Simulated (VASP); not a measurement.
# LaCr2Si2C in VASP: single point with PBEsol

Aim: the single point of LaCr2Si2C with PBEsol.

Everything below comes from runs of VASP 6.6.1. Logs are shortened: lines on timing, memory, paths and dates and some standing lists are left out, and cuts for length are marked.

### Step 1. The cell of the first run

The cell holds a disordered packing, 18 atoms: a = 6.499 Å, b = 6.499 Å, c = 6.499 Å, α = 90.00°, β = 90.00°, γ = 90.00°.

### Step 2. Single point, PBEsol

INCAR

```
SYSTEM = LaCr2Si2C
PREC = Accurate
ENCUT = 520
EDIFF = 1E-6
ISMEAR = 0
SIGMA = 0.1
LREAL = .FALSE.
LASPH = .TRUE.
NELM = 200
ALGO = Normal
ISIF = 2
LWAVE = .FALSE.
LCHARG = .TRUE.
GGA = PS
LELF = .TRUE.
LVHAR = .TRUE.
NBANDS = 86
GGA_COMPAT = .FALSE.
LMAXMIX = 6
```

KPOINTS

```
regular mesh
0
G
  1 1 1
  0 0 0
```

POSCAR

```
LaCr2Si2C
1.0
    6.4990081520      0.0000000000      0.0000000000
    0.0000000000      6.4990081520      0.0000000000
    0.0000000000      0.0000000000      6.4990081520
C Cr La Si
3 6 3 6
Direct
    0.7457227144      0.7930960970      0.3860509083
   -0.0145420652      0.4717824518      1.0053984927
    0.8746927019      0.9849626051      0.9412222384
    0.5294787942      0.6555958848      0.3148265015
    0.2335701025      0.6481872159      1.0317106616
    0.1413046389      0.8165018224      0.4393933556
    0.0015234632      0.1903084242      0.0569243785
    0.8951368984      0.7711415162      0.1508710217
    0.8361558984     -0.0175926845      0.6024560838
    0.4153735365      0.1741054902      0.4634905711
    0.4682940733      0.2136058253      0.9360448330
    0.8735422186      0.4889375310      0.6799977622
    0.5452575096      0.6792798065      0.9696064157
    0.8144424312      0.2242177523      0.3187023237
    0.3408560119      0.5480436271      0.6418068577
    0.1313589674      0.4300423903      0.3067563470
    0.1570458101      0.9377977158      0.7807182083
    0.5661368495      0.8176273788      0.6450878199
```

Potentials or basis: VASP PAW PBE potentials, release 64 (C, Cr_pv, La, Si).

Launch:

```sh
$ cat potpaw_PBE.64/C/POTCAR potpaw_PBE.64/Cr_pv/POTCAR potpaw_PBE.64/La/POTCAR potpaw_PBE.64/Si/POTCAR > POTCAR
$ mpirun -np 1 vasp_gam > vasp.out
```

OUTCAR:

```text
SYSTEM = LaCr2Si2C
   PREC = Accurate
   ENCUT = 520
   EDIFF = 1E-6
   ISMEAR = 0
   LREAL = .FALSE.
   LASPH = .TRUE.
   NELM = 200
   ISIF = 2
   GGA = PS

 ion  position               nearest neighbor table
   1  0.746  0.793  0.386-   4 1.73   8 1.82   9 1.96  18 2.05   6 2.60  12 2.87
   2  0.985  0.472  0.005-   7 1.86   5 1.99  16 2.19  12 2.24   8 2.24
   3  0.875  0.985  0.941-   7 1.74   8 1.95  17 2.13   9 2.22
   4  0.529  0.656  0.315-   1 1.73  13 2.25  18 2.40  15 2.55   5 2.66   8 2.71   6 2.85  16 2.97
                            10 3.36
   5  0.234  0.648  0.032-   2 1.99  13 2.08  16 2.38   8 2.46  17 2.54   4 2.66  15 2.71   6 2.93
                            11 3.27
   6  0.141  0.817  0.439-  17 2.36   8 2.48   9 2.49  15 2.54   1 2.60  16 2.66   4 2.85   5 2.93
                            10 2.93  18 3.07  12 3.16
   7  0.002  0.190  0.057-   3 1.74   2 1.86  14 2.10  16 2.40  17 2.63   8 2.88  11 3.14  12 3.23

   8  0.895  0.771  0.151-   1 1.82   3 1.95   2 2.24   5 2.46   6 2.48  13 2.63   4 2.71   7 2.88
                            16 2.88  17 3.14
   9  0.836  0.982  0.602-   1 1.96  18 2.07   3 2.22  17 2.40  14 2.43   6 2.49  10 3.14  12 3.26
                            12 3.34
  10  0.415  0.174  0.463-  16 2.69  15 2.74  14 2.78  18 2.78   6 2.93  17 3.07  11 3.10   9 3.14
                             4 3.36  11 3.45
  11  0.468  0.214  0.936-  17 2.89  15 3.01  13 3.08  10 3.10   7 3.14  18 3.26   5 3.27  14 3.35
                            10 3.45  12 3.59
  12  0.874  0.489  0.680-   2 2.24   1 2.87  18 2.93  14 2.94  16 2.97  15 3.07  13 3.10   6 3.16
                             7 3.23   9 3.26   9 3.34  11 3.59
  13  0.545  0.679  0.970-   5 2.08   4 2.25  18 2.30   8 2.63  15 2.65  11 3.08  12 3.10
  14  0.814  0.224  0.319-   7 2.10   9 2.43  16 2.46  10 2.78  12 2.94  11 3.35
  15  0.341  0.548  0.642-  18 2.28   6 2.54   4 2.55  13 2.65  16 2.68   5 2.71  10 2.74  17 2.94
                            11 3.01  12 3.07
  16  0.131  0.430  0.307-   2 2.19   5 2.38   7 2.40  14 2.46   6 2.66  15 2.68  10 2.69   8 2.88
                            12 2.97   4 2.97
  17  0.157  0.938  0.781-   3 2.13   6 2.36   9 2.40   5 2.54   7 2.63  11 2.89  18 2.91  15 2.94
                            10 3.07   8 3.14
  18  0.566  0.818  0.645-   1 2.05   9 2.07  15 2.28  13 2.30   4 2.40  10 2.78  17 2.91  12 2.93
                             6 3.07  11 3.26

  LATTYP: Found a simple cubic cell.
 ALAT       =     6.4990081520

  Lattice vectors:

 A1 = (   6.4990081520,   0.0000000000,   0.0000000000)
 A2 = (   0.0000000000,   6.4990081520,   0.0000000000)
 A3 = (   0.0000000000,   0.0000000000,   6.4990081520)

Analysis of symmetry for initial positions (statically):
=====================================================================
 Subroutine PRICEL returns:
 Original cell was already a primitive cell.

 Routine SETGRP: Setting up the symmetry group for a
 simple cubic supercell.

[... 139 lines left out ...]
   EMIN   =  10.00;   EMAX   =-10.00  energy-range for DOS
   EFERMI =   0.00;   METHOD = LEGACY
   ISMEAR =     0;   SIGMA  =   0.10  broadening in eV -4-tet -1-fermi 0-gaus
   EFERMI_NEDOS =   21; number of points for ismear=-14 and -15
   IALGO  =     38    algorithm
   IMIX   =      4    mixing-type and parameters
     AMIX     =   0.40;   BMIX     =  1.00
     AMIX_MAG =   1.60;   BMIX_MAG =  1.00
  volume/ion in A,a.u.               =      15.25       102.91
  Fermi-wavevector in a.u.,A,eV,Ry     =   1.311095  2.477610 23.388004  1.718970
  Thomas-Fermi vector in A             =   2.441580
   LORBIT       =      0    0 simple, 1 ext, 2 COOP (PROOUT), +10 PAW based schemes
   GGA     = PS    functional components
   LHFCALC =     F    Hartree Fock is set to
   AEXX    =    0.0000 exact exchange contribution
   IVDW    =     0    specifies the selected vdW correction
   LEPSILON=     F    determine dielectric tensor
   LRPA    =     F    only Hartree local field effects (RPA)
 non-spin polarized calculation
 Gauss-broadening in eV      SIGMA  =   0.10
  energy-cutoff  :      520.00
  volume of cell :      274.50
 maximum number of plane-waves:      3721
   NGX = 25   NGY = 25   NGZ = 25

 number of electron     140.9999996 magnetization

 Free energy of the ion-electron system (eV)
  ---------------------------------------------------
  ext. energy  EPLUGINS =         0.00000000
  ---------------------------------------------------
  free energy    TOTEN  =      -134.31815347 eV

  energy without entropy =     -134.21618080  energy(sigma->0) =     -134.26716713

 E-fermi :   9.2940     XC(G=0): -11.5404

 val. band max:        9.0956724156   @ k =   0.0000   0.0000   0.0000
 cond. band min:       9.3399372019   @ k =   0.0000   0.0000   0.0000
 fundamental gap:      0.2442647863
 Fermi energy:         9.2939986043

 k-point     1 :       0.0000    0.0000    0.0000
  band No.  band energies     occupation
      1     -34.0464      2.00000
      2     -33.8544      2.00000
      3     -33.7811      2.00000
      4     -33.6984      2.00000
      5     -33.6243      2.00000
      6     -33.5555      2.00000
[... 74 lines left out ...]
     81      10.3330      0.00000
     82      10.6640      0.00000
 [bands above 82 left out]

------------------------ aborting loop because EDIFF is reached ----------------------------------------

  FORCE on cell =-STRESS in cart. coord.  units (eV):
  Direction    XX          YY          ZZ          XY          YZ          ZX
  --------------------------------------------------------------------------------------
  -------------------------------------------------------------------------------------
  Total       17.8327970     16.7614685      9.8517371     11.4823174     -1.7918406     -3.4432934
  in kB      104.0851576     97.8321060     57.5018943     67.0191451    -10.4584833    -20.0975616
  external PRESSURE =      86.4730527 kB  Pullay stress =       0.0000000 kB

 VOLUME and BASIS-vectors are now :
 -----------------------------------------------------------------------------
  energy-cutoff  :      520.00
  volume of cell :      274.50
      direct lattice vectors                 reciprocal lattice vectors
     6.499008152  0.000000000  0.000000000     0.153869633  0.000000000  0.000000000
     0.000000000  6.499008152  0.000000000     0.000000000  0.153869633  0.000000000
     0.000000000  0.000000000  6.499008152     0.000000000  0.000000000  0.153869633

 POSITION                                       TOTAL-FORCE (eV/Angst)
 -----------------------------------------------------------------------------------
      4.84646      5.15434      2.50895         0.646004      1.423200      2.854812
      6.40450      3.06612      0.03508         0.376353      0.412617      3.196108
      5.68464      6.40128      6.11701        -1.346649     -1.276805     -1.922318
      3.44109      4.26072      2.04606        -2.923723     -2.417669      0.498622
      1.51797      4.21257      0.20609        -3.547723     -0.025353      0.158955
      0.91834      5.30645      2.85562         0.460596     -1.095244     -1.290082
[... 10 lines left out ...]
      1.02064      6.09475      5.07389        -0.456682     -1.086499      1.670923
      3.67933      5.31377      4.19243        -1.773258     -0.125025     -0.997378
 -----------------------------------------------------------------------------------
    total drift:                                0.000544      0.001199      0.002326

  FREE ENERGIE OF THE ION-ELECTRON SYSTEM (eV)
  ---------------------------------------------------
  free  energy   TOTEN  =      -134.3181534664 eV

  energy  without entropy=     -134.2161807994  energy(sigma->0) =     -134.26716713
```

stdout:

```text
POSCAR found type information on POSCAR C CrLaSi
 POSCAR found :  4 types and      18 ions
 scaLAPACK will be used
 -----------------------------------------------------------------------------
|                                                                             |
|                                                                             |
|     You have a (more or less) 'large supercell' and for larger cells it     |
|     might be more efficient to use real-space projection operators.         |
|     Therefore, try LREAL= Auto in the INCAR file.                           |
|     Mind: For very accurate calculation, you might also keep the            |
|     reciprocal projection scheme (i.e. LREAL=.FALSE.).                      |
|                                                                             |
 -----------------------------------------------------------------------------

 -----------------------------------------------------------------------------
|                                                                             |
|                                                                             |
|     You enforced a specific xc type in the INCAR file but a different       |
|     I HOPE YOU KNOW WHAT YOU ARE DOING!                                     |
|                                                                             |
 -----------------------------------------------------------------------------

 LDA part: xc-table for (Slater+PW92), standard interpolation
 POSCAR, INCAR and KPOINTS ok, starting setup
 FFT: planning ... GRIDC
 FFT: planning ... GRID_SOFT
 FFT: planning ... GRID
 WAVECAR not read
 entering main loop
```

Run time: 92 s. Hardware: 1 thread of Intel Xeon 8481C, shared host; peak memory 0.33 GiB.

What came out:

* Free energy: -134.3182 eV
* Pressure: 8.6 GPa
* Largest force: 4.512 eV/Å
* Band gap on the k mesh: zero (an odd number of electrons rules out a gap without spin polarisation)

Forces on the atoms (eV/Å):
```
C    0.646  1.423  2.855
C    0.376  0.413  3.196
C   -1.347 -1.277 -1.922
Cr  -2.924 -2.418  0.499
Cr  -3.548 -0.025  0.159
Cr   0.461 -1.095 -1.290
Cr   3.707  1.294 -2.221
Cr   0.647 -0.384 -2.371
Cr   3.213  1.546  0.515
La  -0.433 -0.561 -0.462
La  -0.134 -0.786  1.980
La   0.680 -0.089 -1.943
Si   3.477  0.219 -0.105
Si  -0.939 -0.123  0.851
Si  -1.487  0.295 -0.213
Si  -0.166  2.780 -0.201
Si  -0.457 -1.086  1.671
Si  -1.773 -0.125 -0.997
```

Stress tensor (GPa, compression positive):
```
10.41  6.70 -2.01
 6.70  9.78 -1.05
-2.01 -1.05  5.75
```

Levels at points of the mesh, in eV from the Fermi level:
```
           k point  band 68  band 69  band 70  band 71  band 72  band 73
(0.00, 0.00, 0.00)    -0.50    -0.37    -0.20     0.05     0.07     0.11
```

Caveat: the k points lie up to 0.97 Å⁻¹ apart, too coarse for converged energies and pressures of a metal; the PAW data sets were made with another functional, which shifts forces and pressure a little; spin-orbit coupling is left out, which moves the levels of the heavy elements; an odd number of electrons without spin polarisation forces a metal; a magnetic or distorted state may lie lower; the run has no spin polarisation. Spin polarisation is off, so any magnetic state and its effect on volume and gap are missing.

The gap in the log of VASP goes by the Fermi energy; the results here count the filled bands.